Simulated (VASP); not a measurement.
# VASP on MnSb: levels and jobs varied, part 2 of 3

How do the results for MnSb move with the method? Left out of this account: 1 further run (ase bfgs: it ended without a result to show). The start is a cell from a database of measured crystal structures.

VASP 6.6.1, plane waves and PAW; the level of theory is named at each step.

Still holding for the runs below: The magnetic state follows from one typed start and may not be the lowest. The k-mesh is coarse for a metal.

So far, pressure (GPa): step 2 (reference run) -3.63.

The database entry behind the starting cell differs from later determinations by our own check (a about 0.5 % long), so it need not match the best structure at ambient conditions.

### 4. Relaxing cell and atoms (vdW-DF2, through ASE)

This step: vdW-DF2, spin-polarised from an antiferromagnetic start; plane waves and PAW (Sb, Mn_pv) (VASP 6.6.1).

The start need not lie at this functional's minimum. ISIF = 3 frees volume, shape and positions, and EDIFFG sets the threshold on forces and stress at which the search stops. vdW-DF2 was tuned for molecules and tends to expand solids.

The input, run.py:

```python
import numpy as np
from ase.calculators.vasp import Vasp
from ase import Atoms

atoms = Atoms(['Sb', 'Sb', 'Mn', 'Mn'],
              cell=[[4.15, 0.0, 0.0], [-2.075, 3.59400543, 0.0], [0.0, 0.0, 5.78]],
              scaled_positions=[[0.66666667, 0.33333333, 0.75], [0.33333333, 0.66666667, 0.25], [0.0, 0.0, 0.5], [0.0, 0.0, 0.0]],
              pbc=True)

calc = Vasp(
    pp='PBE',
    prec='Accurate',
    encut=400,
    ediff=1e-06,
    nelm=100,
    ismear=0,
    sigma=0.01,
    lreal=False,
    algo='Normal',
    gga='ML',
    aggac=0.0,
    luse_vdw=True,
    zab_vdw=-1.8867,
    lasph=True,
    ispin=2,
    lmaxmix=4,
    lorbit=11,
    lwave=False,
    lcharg=False,
    kpar=2,
    ibrion=2,
    nsw=60,
    isif=3,
    ediffg=-0.01,
    pp_version='64',
    setups={'Sb': '', 'Mn': '_pv'},
    kpts=(5, 5, 4),
    gamma=True,
    txt='vasp.out',
    magmom=[0.0, 0.0, 4.0, -4.0],
)
atoms.calc = calc

print("energy (eV):", round(atoms.get_potential_energy(), 6))
print("Fermi level (eV):", round(calc.get_fermi_level(), 4))
print("forces (eV/A):")
print(np.round(atoms.get_forces(), 4))
print("stress (GPa, Voigt, tension positive):", np.round(atoms.get_stress() * 160.21766, 3))
print("magnetic moment (muB):", round(atoms.get_magnetic_moment(), 3))
print("cell (A, degrees):", np.round(atoms.cell.cellpar(), 4))
print("volume (A^3):", round(atoms.get_volume(), 4))
print("positions:")
print(np.round(atoms.get_scaled_positions(), 5))
```

PAW data sets: Sb and Mn_pv (PBE family, release 64).

Started as:

```
> export ASE_VASP_COMMAND="mpirun -np 2 vasp_std"
> python run.py
```

Output:

```text
energy (eV): -12.858605
Fermi level (eV): 7.3936
forces (eV/A):
[[-0.  0.  0.]
 [ 0. -0. -0.]
 [-0. -0.  0.]
 [-0.  0.  0.]]
stress (GPa, Voigt, tension positive): [-0.04  -0.04  -0.043  0.    -0.    -0.   ]
magnetic moment (muB): -0.0
cell (A, degrees): [  4.1772   4.1772   5.9267  90.      90.     120.    ]
volume (A^3): 89.5575
positions:
[[0.66667 0.33333 0.75   ]
 [0.33333 0.66667 0.25   ]
 [0.      0.      0.5    ]
 [0.      0.      0.     ]]
```

The job ended after 5.4 min (2 MPI ranks of Intel Xeon Platinum 8375C at 2.90GHz (Ice Lake), shared host; peak memory 0.81 GiB; 11 min of CPU time).

ASE turned this into the INCAR:

```
AGGAC = 0.000000
ENCUT = 400.000000
SIGMA = 0.010000
ZAB_VDW = -1.886700
EDIFF = 1.00e-06
EDIFFG = -1.00e-02
ALGO = Normal
GGA = ML
PREC = Accurate
IBRION = 2
ISIF = 3
ISMEAR = 0
ISPIN = 2
KPAR = 2
LMAXMIX = 4
LORBIT = 11
NELM = 100
NSW = 60
MAGMOM = 2*0.0000 1*4.0000 1*-4.0000
LASPH = .TRUE.
LCHARG = .FALSE.
LUSE_VDW = .TRUE.
LWAVE = .FALSE.
LREAL = .FALSE.
```

The KPOINTS that ASE wrote:

```
KPOINTS created by Atomic Simulation Environment
0
Gamma
5 5 4
0 0 0
```

vasp.out:

```text
[banner, memory and clock lines left out]
running    2 mpi-ranks, on    1 nodes
 distrk:  each k-point on    1 cores,    2 groups
 distr:  one band on    1 cores,    1 groups

 POSCAR found type information on POSCAR SbMn
 POSCAR found :  2 types and       4 ions
 [... a notice as in an earlier step ...]

 [... a notice as in an earlier step ...]

 LDA part: xc-table for (Slater+PW92), standard interpolation
 POSCAR, INCAR and KPOINTS ok, starting setup
 FFT: planning ... GRIDC
 FFT: planning ... GRID_SOFT
 FFT: planning ... GRID
 WAVECAR not read
 entering main loop
       N       E                     dE             d eps       ncg     rms          rms(c)
DAV:   1     0.277279569640E+03    0.27728E+03   -0.17448E+04  1600   0.135E+03
DAV:   2     0.350311110499E+01   -0.27378E+03   -0.26877E+03  1356   0.384E+02
DAV:   3    -0.134966003802E+02   -0.17000E+02   -0.16631E+02  1764   0.981E+01
DAV:   4    -0.139326671275E+02   -0.43607E+00   -0.42890E+00  1460   0.159E+01
DAV:   5    -0.139445800901E+02   -0.11913E-01   -0.11906E-01  1690   0.285E+00    0.135E+01
DAV:   6    -0.155310535971E+02   -0.15865E+01   -0.50261E+01  1746   0.585E+01    0.184E+01
DAV:   7    -0.127041570929E+02    0.28269E+01   -0.22763E+01  1740   0.422E+01    0.498E+00
DAV:   8    -0.128205484599E+02   -0.11639E+00   -0.72049E-01  1500   0.557E+00    0.208E+00
DAV:   9    -0.128269796365E+02   -0.64312E-02   -0.12688E-01  1606   0.302E+00    0.970E-01
DAV:  10    -0.128305736038E+02   -0.35940E-02   -0.12829E-02  1550   0.790E-01    0.475E-01
DAV:  11    -0.128326143251E+02   -0.20407E-02   -0.36459E-03  1458   0.457E-01    0.173E-01
DAV:  12    -0.128328173769E+02   -0.20305E-03   -0.10375E-03  1660   0.267E-01    0.800E-02
DAV:  13    -0.128328230027E+02   -0.56257E-05   -0.51050E-05  1558   0.505E-02    0.444E-02
DAV:  14    -0.128328475026E+02   -0.24500E-04   -0.66621E-05  1452   0.541E-02    0.933E-03
DAV:  15    -0.128328475731E+02   -0.70475E-07   -0.35952E-06  1434   0.161E-02
   1 F= -.12832848E+02 E0= -.12832705E+02  d E =-.128328E+02  mag=    -0.0000
 curvature:   0.00 expect dE= 0.000E+00 dE for cont linesearch  0.000E+00
 trial: gam= 0.00000 g(F)=  0.131E-43 g(S)=  0.520E-01 ort = 0.000E+00 (trialstep = 0.100E+01)
 search vector abs. value=  0.520E-01
 bond charge predicted
       N       E                     dE             d eps       ncg     rms          rms(c)
DAV:   1    -0.145335704977E+02   -0.17007E+01   -0.22740E+01  1564   0.588E+01    0.132E+01
DAV:   2    -0.162032937712E+02   -0.16697E+01   -0.59989E+01  1806   0.700E+01    0.181E+01
DAV:   3    -0.127962238886E+02    0.34071E+01   -0.18770E+01  1734   0.350E+01    0.311E+00
DAV:   4    -0.128656119436E+02   -0.69388E-01   -0.64516E-01  1622   0.478E+00    0.152E+00
DAV:   5    -0.128558266806E+02    0.97853E-02   -0.11612E-01  1600   0.212E+00    0.403E-01
DAV:   6    -0.128572517252E+02   -0.14250E-02   -0.10045E-02  1384   0.649E-01    0.268E-01
DAV:   7    -0.128575826484E+02   -0.33092E-03   -0.27046E-03  1618   0.281E-01    0.171E-01
DAV:   8    -0.128574899436E+02    0.92705E-04   -0.10214E-03  1804   0.329E-01    0.777E-02
DAV:   9    -0.128575388210E+02   -0.48877E-04   -0.36673E-04  1692   0.107E-01    0.807E-02
DAV:  10    -0.128575185797E+02    0.20241E-04   -0.24914E-04  1748   0.154E-01    0.133E-02
DAV:  11    -0.128575230377E+02   -0.44580E-05   -0.18995E-05  1408   0.279E-02    0.413E-03
DAV:  12    -0.128575240554E+02   -0.10177E-05   -0.10993E-06   756   0.851E-03    0.370E-03
DAV:  13    -0.128575237696E+02    0.28578E-06   -0.24242E-07   672   0.535E-03
   2 F= -.12857524E+02 E0= -.12857384E+02  d E =-.246762E-01  mag=    -0.0000
[...]
3 F= -.12857551E+02 E0= -.12857411E+02  d E =-.247032E-01  mag=     0.0000
[...]
4 F= -.12857545E+02 E0= -.12857405E+02  d E =-.246974E-01  mag=    -0.0000
[...]
5 F= -.12858183E+02 E0= -.12858045E+02  d E =-.637812E-03  mag=     0.0000
 trial-energy change:   -0.000638  1 .order   -0.000653   -0.000770   -0.000535
 step:   3.2440(harm=  3.2440)  dis= 0.00000  next Energy=   -12.858806 (dE=-0.126E-02)
 bond charge predicted
       N       E                     dE             d eps       ncg     rms          rms(c)
DAV:   1    -0.128721873915E+02   -0.14004E-01   -0.44462E-01  1336   0.593E+00    0.920E-01
DAV:   2    -0.128643449379E+02    0.78425E-02   -0.73254E-02  1740   0.264E+00    0.710E-01
DAV:   3    -0.128604633952E+02    0.38815E-02   -0.37945E-02  1758   0.186E+00    0.397E-01
DAV:   4    -0.128587296652E+02    0.17337E-02   -0.52892E-03  1784   0.580E-01    0.102E-01
DAV:   5    -0.128587431084E+02   -0.13443E-04   -0.35248E-04  1660   0.151E-01    0.371E-02
DAV:   6    -0.128587354162E+02    0.76922E-05   -0.50711E-05  1596   0.629E-02    0.153E-02
DAV:   7    -0.128587358131E+02   -0.39685E-06   -0.61461E-06  1256   0.230E-02
   6 F= -.12858736E+02 E0= -.12858605E+02  d E =-.119085E-02  mag=     0.0000
 curvature:  -1.62 expect dE=-0.310E-04 dE for cont linesearch -0.152E-06
 trial: gam= 0.03353 g(F)=  0.562E-44 g(S)=  0.191E-04 ort =-0.854E-05 (trialstep = 0.144E+01)
 search vector abs. value=  0.194E-04
 reached required accuracy - stopping structural energy minimisation
```

From OUTCAR (step 4):

```text
 Found     15 irreducible k-points:

   k-points           NKPTS =     15   k-points in BZ     NKDIM =     15   number of bands    NBANDS=     22

   NELECT =      36.0000    total number of electrons

 E-fermi :   7.3936

 spin component 1
 k-point     1 :       0.0000    0.0000    0.0000
  band No.  band energies     occupation
    ...
     12       4.9500      1.00000
     13       4.9861      1.00000
     14       4.9861      1.00000
     15       6.5204      1.00000
     16       6.5204      1.00000
     17       7.8836      0.00000
     18       7.8836      0.00000
     19       7.9501      0.00000
     20       7.9501      0.00000
     21       8.5751      0.00000
    ...

 k-point     2 :       0.2000    0.0000    0.0000
  band No.  band energies     occupation
    ...
     14       4.9411      1.00000
     15       5.6579      1.00000
     16       6.3741      1.00000
     17       6.3764      1.00000
     18       7.1688      1.00000
     19       7.9287      0.00000
     20       8.2678      0.00000
     21       8.6018      0.00000
     22       8.7909      0.00000

 k-point     3 :       0.4000    0.0000    0.0000
  band No.  band energies     occupation
    ...
     15       5.1057      1.00000
     16       5.6077      1.00000
     17       5.6962      1.00000
     18       6.9626      1.00000
     19       6.9758      1.00000
     20       8.0748      0.00000
     21       8.2078      0.00000
     22       8.2402      0.00000

 k-point     4 :       0.2000    0.2000    0.0000
  band No.  band energies     occupation
    ...
     14       5.1101      1.00000
     15       5.1120      1.00000
     16       5.4144      1.00000
     17       6.4597      1.00000
     18       6.7218      1.00000
     19       7.6640      0.00000
     20       8.0412      0.00000
     21       8.3375      0.00000
     22       9.0225      0.00000

Total vdW correction in eV:      6.6061614

  Total        0.0224335      0.0224335      0.0240726      0.0000000     -0.0000000      0.0000000
  in kB        0.4013341      0.4013341      0.4306563      0.0000000     -0.0000000      0.0000000
  external PRESSURE =       0.4111082 kB  Pullay stress =       0.0000000 kB

  energy-cutoff  :      400.00
  volume of cell :       89.56
      direct lattice vectors                 reciprocal lattice vectors
     4.177150592  0.000000000  0.000000000     0.239397641  0.138216293 -0.000000000
    -2.088575296  3.617518533  0.000000000     0.000000000  0.276432585 -0.000000000
     0.000000000  0.000000000  5.926673308     0.000000000 -0.000000000  0.168728720

 POSITION                                       TOTAL-FORCE (eV/Angst)
 -----------------------------------------------------------------------------------
      2.08858      1.20584      4.44500        -0.000000      0.000000      0.000000
     -0.00000      2.41168      1.48167         0.000000     -0.000000     -0.000000
      0.00000      0.00000      2.96334        -0.000000     -0.000000      0.000000
      0.00000      0.00000      0.00000        -0.000000      0.000000      0.000000
 -----------------------------------------------------------------------------------
    total drift:                               -0.000004      0.000002      0.000000

  FREE ENERGIE OF THE ION-ELECTRON SYSTEM (eV)
  ---------------------------------------------------
  free  energy   TOTEN  =       -12.8587358131 eV

  energy  without entropy=      -12.8584734796  energy(sigma->0) =      -12.85860465

Total vdW correction in eV:      6.6061479

 reached required accuracy - stopping structural energy minimisation

 total charge
# of ion       s       p       d       tot
------------------------------------------
    1        1.182   1.282   0.038   2.502
    2        1.182   1.282   0.038   2.502
    3        0.274   6.188   5.101  11.563
    4        0.274   6.188   5.101  11.563
--------------------------------------------------
tot          2.912  14.940  10.278  28.129

 magnetization (x)
# of ion       s       p       d       tot
------------------------------------------
    1        0.000   0.000   0.000   0.000
    2        0.000   0.000   0.000   0.000
    3        0.037   0.030   3.162   3.229
    4       -0.037  -0.030  -3.162  -3.229
--------------------------------------------------
tot          0.000   0.000  -0.000  -0.000

[... 5 parts as in an earlier step ...]

[... 6 further parts left out ...]
```

CONTCAR:

```
Sb Mn
   1.00000000000000
     4.1771505924203129    0.0000000000000000    0.0000000000000000
    -2.0885752962101565    3.6175185328467516    0.0000000000000000
     0.0000000000000000    0.0000000000000000    5.9266733077080271
  Sb              Mn
     2     2
Direct
     0.6666666699999979    0.3333333300000021    0.7500000000000000
     0.3333333300000021    0.6666666699999979    0.2500000000000000
     0.0000000000000000    0.0000000000000000    0.5000000000000000
     0.0000000000000000    0.0000000000000000    0.0000000000000000
```

The PAW data sets were made with PBE, which is usual practice but a small mismatch for other functionals. The run keeps the 24 symmetry operations of its start, so it cannot find a distortion of lower symmetry.

Step by step:

```
step  energy less that of the first step (eV)  largest force (eV/Å)  pressure (GPa)  volume (Å³)
   1                                   0.0000                0.0000            2.17        86.21
   2                                  -0.0247                0.0000           -0.12        89.90
   3                                  -0.0247                0.0000           -0.07        89.79
   4                                  -0.0247                0.0000           -0.02        89.72
   5                                  -0.0253                0.0000           -0.01        89.67
   6                                  -0.0259                0.0000            0.04        89.56
```

```
conventional cell, symmetrised  before  after  change
                         a (Å)   4.150  4.177  +0.7 %
                         b (Å)   4.150  4.177  +0.7 %
                         c (Å)   5.780  5.927  +2.5 %
              volume (Å³/atom)   21.55  22.39  +3.9 %
```

Final coordinates:

```xyz
4
Lattice="4.1772 0.0000 0.0000 -2.0886 3.6175 0.0000 0.0000 0.0000 5.9267" Properties=species:S:1:pos:R:3 pbc="T T T"
Sb    2.0886    1.2058    4.4450
Sb    0.0000    2.4117    1.4817
Mn    0.0000    0.0000    2.9633
Mn    0.0000    0.0000    0.0000
```

This step gave:

- bands: 22
- irreducible k-points: 15
- free energy (TOTEN): -12.86 eV
- energy at zero smearing: -12.86 eV
- Fermi energy: 7.394 eV
- pressure: 0.04111 GPa
- SCF cycles over all ionic steps: 58

Spin moment in the PAW sphere by atom:

```
atom  spin moment in the PAW sphere (μB)
 Sb1                                0.00
 Sb2                                0.00
 Mn3                                3.23
 Mn4                               -3.23
```

It ends with forces that vanish by symmetry and a pressure of 0.04 GPa.

[end of part 2 of 3]

[Lines on the potential files, build, host, timing and source positions are cut from VASP's logs without a mark.]

[Logs are printed without paths, hosts, clocks, repeated set-up lines and the standing remarks that a program may print on its own settings, such as how far it seeks lower states.]

[Hosts, paths, dates, database ids (printed as entryN), source tags and the programs' standing remarks are cut or masked in the printed files.]

[A measured line is paired with the nearest computed mode of its activity, which favours agreement.]

[In band tables of VASP the shares of atoms and orbitals are scaled to a sum of 1 inside the atoms' spheres.]
